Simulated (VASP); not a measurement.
VASP, PAW. Lattice constant a of ZnF2 (rutile) (static lattice).  The measured value holds thermal and zero-point effects that the static calculation lacks.

```json
[
 {"level": "r2SCAN", "lattice constant a (Å)": "4.711"},
 {"level": "LDA", "lattice constant a (Å)": "4.643"}
]
```

Task: Estimate the lattice constant a from SCAN, PBEsol, PBE and from experiment.

Result: 
The SCAN is 4.688 Å and the PBEsol is 4.726 Å. The PBE is 4.807 Å and the measured comes out as 4.704 Å (as given by Dominik Kurzydłowski et al., Inorganic Chemistry (2020), arXiv:1912.01850).

Only levels that ran to the end are used. Left out are those held back, those with too coarse a band path, GW runs whose mesh misses a band edge, hybrids' fits of cells that aren't cubic and levels without matching references; a question may draw on a part of the rest.

The compound is ZnF2 in the rutile structure.
